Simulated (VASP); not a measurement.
# Ga2Cu (P4/mmm) in VASP: a series of runs, part 2 of 2

VASP 6.6.1. The steps go on from the part before.

### 4 Electric field gradients, PBEsol (15.28 Å³/atom)

This run uses another cell than the first one, of 15.28 Å³/atom.

Input file INCAR:

```
ALGO = Normal
EDIFF = 1E-8
ENCUT = 520
GGA = PS
ISIF = 2
ISMEAR = -1
LASPH = T
LCHARG = F
LEFG = T
LREAL = F
LWAVE = F
NBANDS = 26
NELM = 60
PREC = Accurate
SIGMA = 0.08
```

Input file KPOINTS:

```
k-points
0
Gamma
  14 14 7
```

Input file POSCAR:

```
Ga2Cu
1.0
    2.8110061391      0.0000000000      0.0000000000
    0.0000000000      2.8110061391      0.0000000000
    0.0000000000      0.0000000000      5.7998108998
Ga Cu
2 1
Direct
    0.5000000000      0.5000000000      0.2950000000
    0.5000000000      0.5000000000      0.7050000000
    0.0000000000      0.0000000000      0.0000000000
```

Potentials or basis: VASP PAW PBE potentials, release 64 (Ga_d, Cu).

Launch:

```sh
> cat potpaw_PBE.64/Ga_d/POTCAR potpaw_PBE.64/Cu/POTCAR > POTCAR
> mpirun -np 1 vasp_std > vasp.out
```

OUTCAR:

```text
EDIFF = 1E-8
   ENCUT = 520
   GGA = PS
   ISIF = 2
   ISMEAR = -1
   LASPH = T
   LREAL = F
   NELM = 60
   PREC = Accurate

 ion  position               nearest neighbor table
   1  0.500  0.500  0.295-   2 2.38   3 2.62   3 2.62   3 2.62   3 2.62
   2  0.500  0.500  0.705-   1 2.38   3 2.62   3 2.62   3 2.62   3 2.62
   3  0.000  0.000  0.000-   1 2.62   2 2.62   1 2.62   2 2.62   1 2.62   2 2.62   1 2.62   2 2.62

  LATTYP: Found a simple tetragonal cell.
 ALAT       =     2.8110061391
 C/A-ratio  =     2.0632508834

  Lattice vectors:

[... 916 lines left out ...]
  energy  without entropy=      -11.2417821235  energy(sigma->0) =      -11.25068543

 Electric field gradients (V/A^2)
---------------------------------------------------------------------
 ion       V_xx      V_yy      V_zz      V_xy      V_xz      V_yz
---------------------------------------------------------------------
   1      28.803    28.803   -57.606     0.000     0.000     0.000
   2      28.803    28.803   -57.606    -0.000     0.000     0.000
   3      -1.517    -1.517     3.035    -0.000    -0.000    -0.000
---------------------------------------------------------------------

 Electric field gradients after diagonalization (V/A^2)
 (convention: |V_zz| > |V_xx| > |V_yy|)
----------------------------------------------------------------------
 ion       V_xx      V_yy      V_zz     asymmetry (V_yy - V_xx)/ V_zz
----------------------------------------------------------------------
   1      28.803    28.803   -57.606       0.000
   2      28.803    28.803   -57.606       0.000
   3      -1.517    -1.517     3.035       0.000
----------------------------------------------------------------------

           NMR quadrupolar parameters

 Cq : quadrupolar parameter    Cq=e*Q*V_zz/h
 eta: asymmetry parameters     (V_yy - V_xx)/ V_zz
 Q  : nuclear electric quadrupole moment in mb (millibarn)
----------------------------------------------------------------------
 ion       Cq(MHz)       eta       Q (mb)
----------------------------------------------------------------------
   1      -0.139       0.000       1.000
   2      -0.139       0.000       1.000
   3       0.007       0.000       1.000
----------------------------------------------------------------------
```

Wall time 2.8 min (1 thread of Intel Xeon 8259CL, shared host); peak memory 0.29 GiB.

What came out:

* Free energy: -11.2596 eV
* Pressure: -1.7 GPa
* Largest force: 1.041 eV/Å
* Band gap on the k mesh: zero (an odd number of electrons rules out a gap without spin polarisation)
* Largest electric field gradient by atom: Ga -57.6; Cu +3.0 V/Å²

Forces in eV/Å, atoms in the order of the input:
```
Ga   0.000  0.000 -1.041
Ga   0.000  0.000  1.041
Cu   0.000  0.000  0.000
```

Levels at points of the mesh, in eV from the Fermi level:
```
           k point  band 15  band 16  band 17  band 18  band 19  band 20  band 21  band 22
(0.00, 0.00, 0.00)    -3.35    -3.31    -3.31    -2.96     6.38     6.67     6.67     9.00
(0.50, 0.00, 0.00)    -3.38    -3.20    -2.46    -2.39    -2.20    -0.78     1.83    10.55
(0.50, 0.50, 0.00)    -2.61    -2.13    -2.13    -2.04     1.48     2.41     2.59     2.59
```

Electric field gradients, principal values (V/Å²):
```csv
atom,least,middle,greatest (by size)
1 Ga,28.803,28.803,-57.606
2 Ga,28.803,28.803,-57.606
3 Cu,-1.517,-1.517,3.035
```

Caveat: without QUAD_EFG the Cq values of the log hold for a quadrupole moment of 1 mb, not for the nuclei; the PAW data sets were made with another functional, which shifts forces and pressure a little.

### 5 Electric field gradients, PBEsol (15.74 Å³/atom)

This run uses another cell than the first one, of 15.74 Å³/atom.

Input file INCAR:

```
  PREC = Accurate
  ENCUT = 520
  EDIFF = 1E-8
  ISMEAR = -1
  SIGMA = 0.08
  LREAL = False
  LASPH = True
  NELM = 100
  ALGO = Normal
  ISIF = 2
  LWAVE = False
  LCHARG = False
  GGA = PS
  LEFG = True
  NBANDS = 26
```

Input file KPOINTS:

```
regular mesh
0
Gamma
  14 14 7
```

Input file POSCAR:

```
Ga2Cu
1.0
    2.8394020624      0.0000000000      0.0000000000
    0.0000000000      2.8394020624      0.0000000000
    0.0000000000      0.0000000000      5.8583988136
Ga Cu
2 1
Direct
    0.5000000000      0.5000000000      0.2950000000
    0.5000000000      0.5000000000      0.7050000000
    0.0000000000      0.0000000000      0.0000000000
```

Potentials or basis: VASP PAW PBE potentials, release 64 (Ga_d, Cu).

Launch:

```sh
> cat potpaw_PBE.64/Ga_d/POTCAR potpaw_PBE.64/Cu/POTCAR > POTCAR
> mpirun -np 1 vasp_std > vasp.out
```

OUTCAR:

```text
PREC = Accurate
   ENCUT = 520
   EDIFF = 1E-8
   ISMEAR = -1
   LREAL = False
   LASPH = True
   NELM = 100
   ISIF = 2
   GGA = PS

 ion  position               nearest neighbor table
   1  0.500  0.500  0.295-   2 2.40   3 2.65   3 2.65   3 2.65   3 2.65
   2  0.500  0.500  0.705-   1 2.40   3 2.65   3 2.65   3 2.65   3 2.65
   3  0.000  0.000  0.000-   1 2.65   2 2.65   1 2.65   2 2.65   1 2.65   2 2.65   1 2.65   2 2.65

  LATTYP: Found a simple tetragonal cell.
 ALAT       =     2.8394020624
 C/A-ratio  =     2.0632508834

  Lattice vectors:

 A1 = (   2.8394020624,   0.0000000000,   0.0000000000)
[... 916 lines left out ...]

 Electric field gradients (V/A^2)
---------------------------------------------------------------------
 ion       V_xx      V_yy      V_zz      V_xy      V_xz      V_yz
---------------------------------------------------------------------
   1      27.885    27.885   -55.770     0.000    -0.000    -0.000
   2      27.885    27.885   -55.770    -0.000     0.000     0.000
   3      -1.397    -1.397     2.795    -0.000    -0.000    -0.000
---------------------------------------------------------------------

 Electric field gradients after diagonalization (V/A^2)
 (convention: |V_zz| > |V_xx| > |V_yy|)
----------------------------------------------------------------------
 ion       V_xx      V_yy      V_zz     asymmetry (V_yy - V_xx)/ V_zz
----------------------------------------------------------------------
   1      27.885    27.885   -55.770       0.000
   2      27.885    27.885   -55.770       0.000
   3      -1.397    -1.397     2.795       0.000
----------------------------------------------------------------------

           NMR quadrupolar parameters

 Cq : quadrupolar parameter    Cq=e*Q*V_zz/h
 eta: asymmetry parameters     (V_yy - V_xx)/ V_zz
 Q  : nuclear electric quadrupole moment in mb (millibarn)
----------------------------------------------------------------------
 ion       Cq(MHz)       eta       Q (mb)
----------------------------------------------------------------------
   1      -0.135       0.000       1.000
   2      -0.135       0.000       1.000
   3       0.007       0.000       1.000
----------------------------------------------------------------------
```

Run time: 2.9 min. Hardware: 1 thread of Intel Xeon 8259CL, shared host; peak memory 0.29 GiB.

Results:

* Free energy: -11.2341 eV
* Pressure: -4.1 GPa
* Largest force: 1.013 eV/Å
* Band gap on the k mesh: zero (an odd number of electrons rules out a gap without spin polarisation)
* Largest electric field gradient by atom: Ga -55.8; Cu +2.8 V/Å²

Forces on the atoms (eV/Å):
```
Ga   0.000  0.000 -1.013
Ga   0.000  0.000  1.013
Cu   0.000  0.000  0.000
```

Stress tensor (GPa, compression positive):
```
-5.25  0.00  0.00
 0.00 -5.25  0.00
 0.00  0.00 -1.92
```

Electric field gradients, principal values (V/Å²):
| atom | least | middle | greatest (by size) |
| --- | --- | --- | --- |
| 1 Ga | 27.885 | 27.885 | -55.770 |
| 2 Ga | 27.885 | 27.885 | -55.770 |
| 3 Cu | -1.397 | -1.397 | 2.795 |

Caveat: the cell stands under tension; without QUAD_EFG the Cq values of the log hold for a quadrupole moment of 1 mb, not for the nuclei; the PAW data sets were made with another functional, which shifts forces and pressure a little.

### 6 Summary

| cell | gap on the mesh (eV) | pressure (GPa) | largest force (eV/Å) |
| --- | --- | --- | --- |
| a = 2.772, b = 2.772, c = 5.720 Å, 3 atoms | none | 2.4 | 1.08 |
| a = 2.811, b = 2.811, c = 5.800 Å, 3 atoms | none | -1.7 | 1.04 |
| a = 2.839, b = 2.839, c = 5.858 Å, 3 atoms | none | -4.1 | 1.01 |

Alike in all rows: task electric field gradients; level PBEsol; potentials or basis VASP PAW PBE potentials, release 64 (Ga_d, Cu); no spin polarisation; k mesh 14 × 14 × 7; cutoff (eV) 520; smearing fermi-dirac 0.08 eV.

Caveats: the PAW data sets were made with another functional, which shifts forces and pressure a little; the stress differs along the axes, from 1 to 6 GPa (at least some runs); the cell stands under tension (at least some runs).

Absolute energies hang on the potentials; compare differences alone.
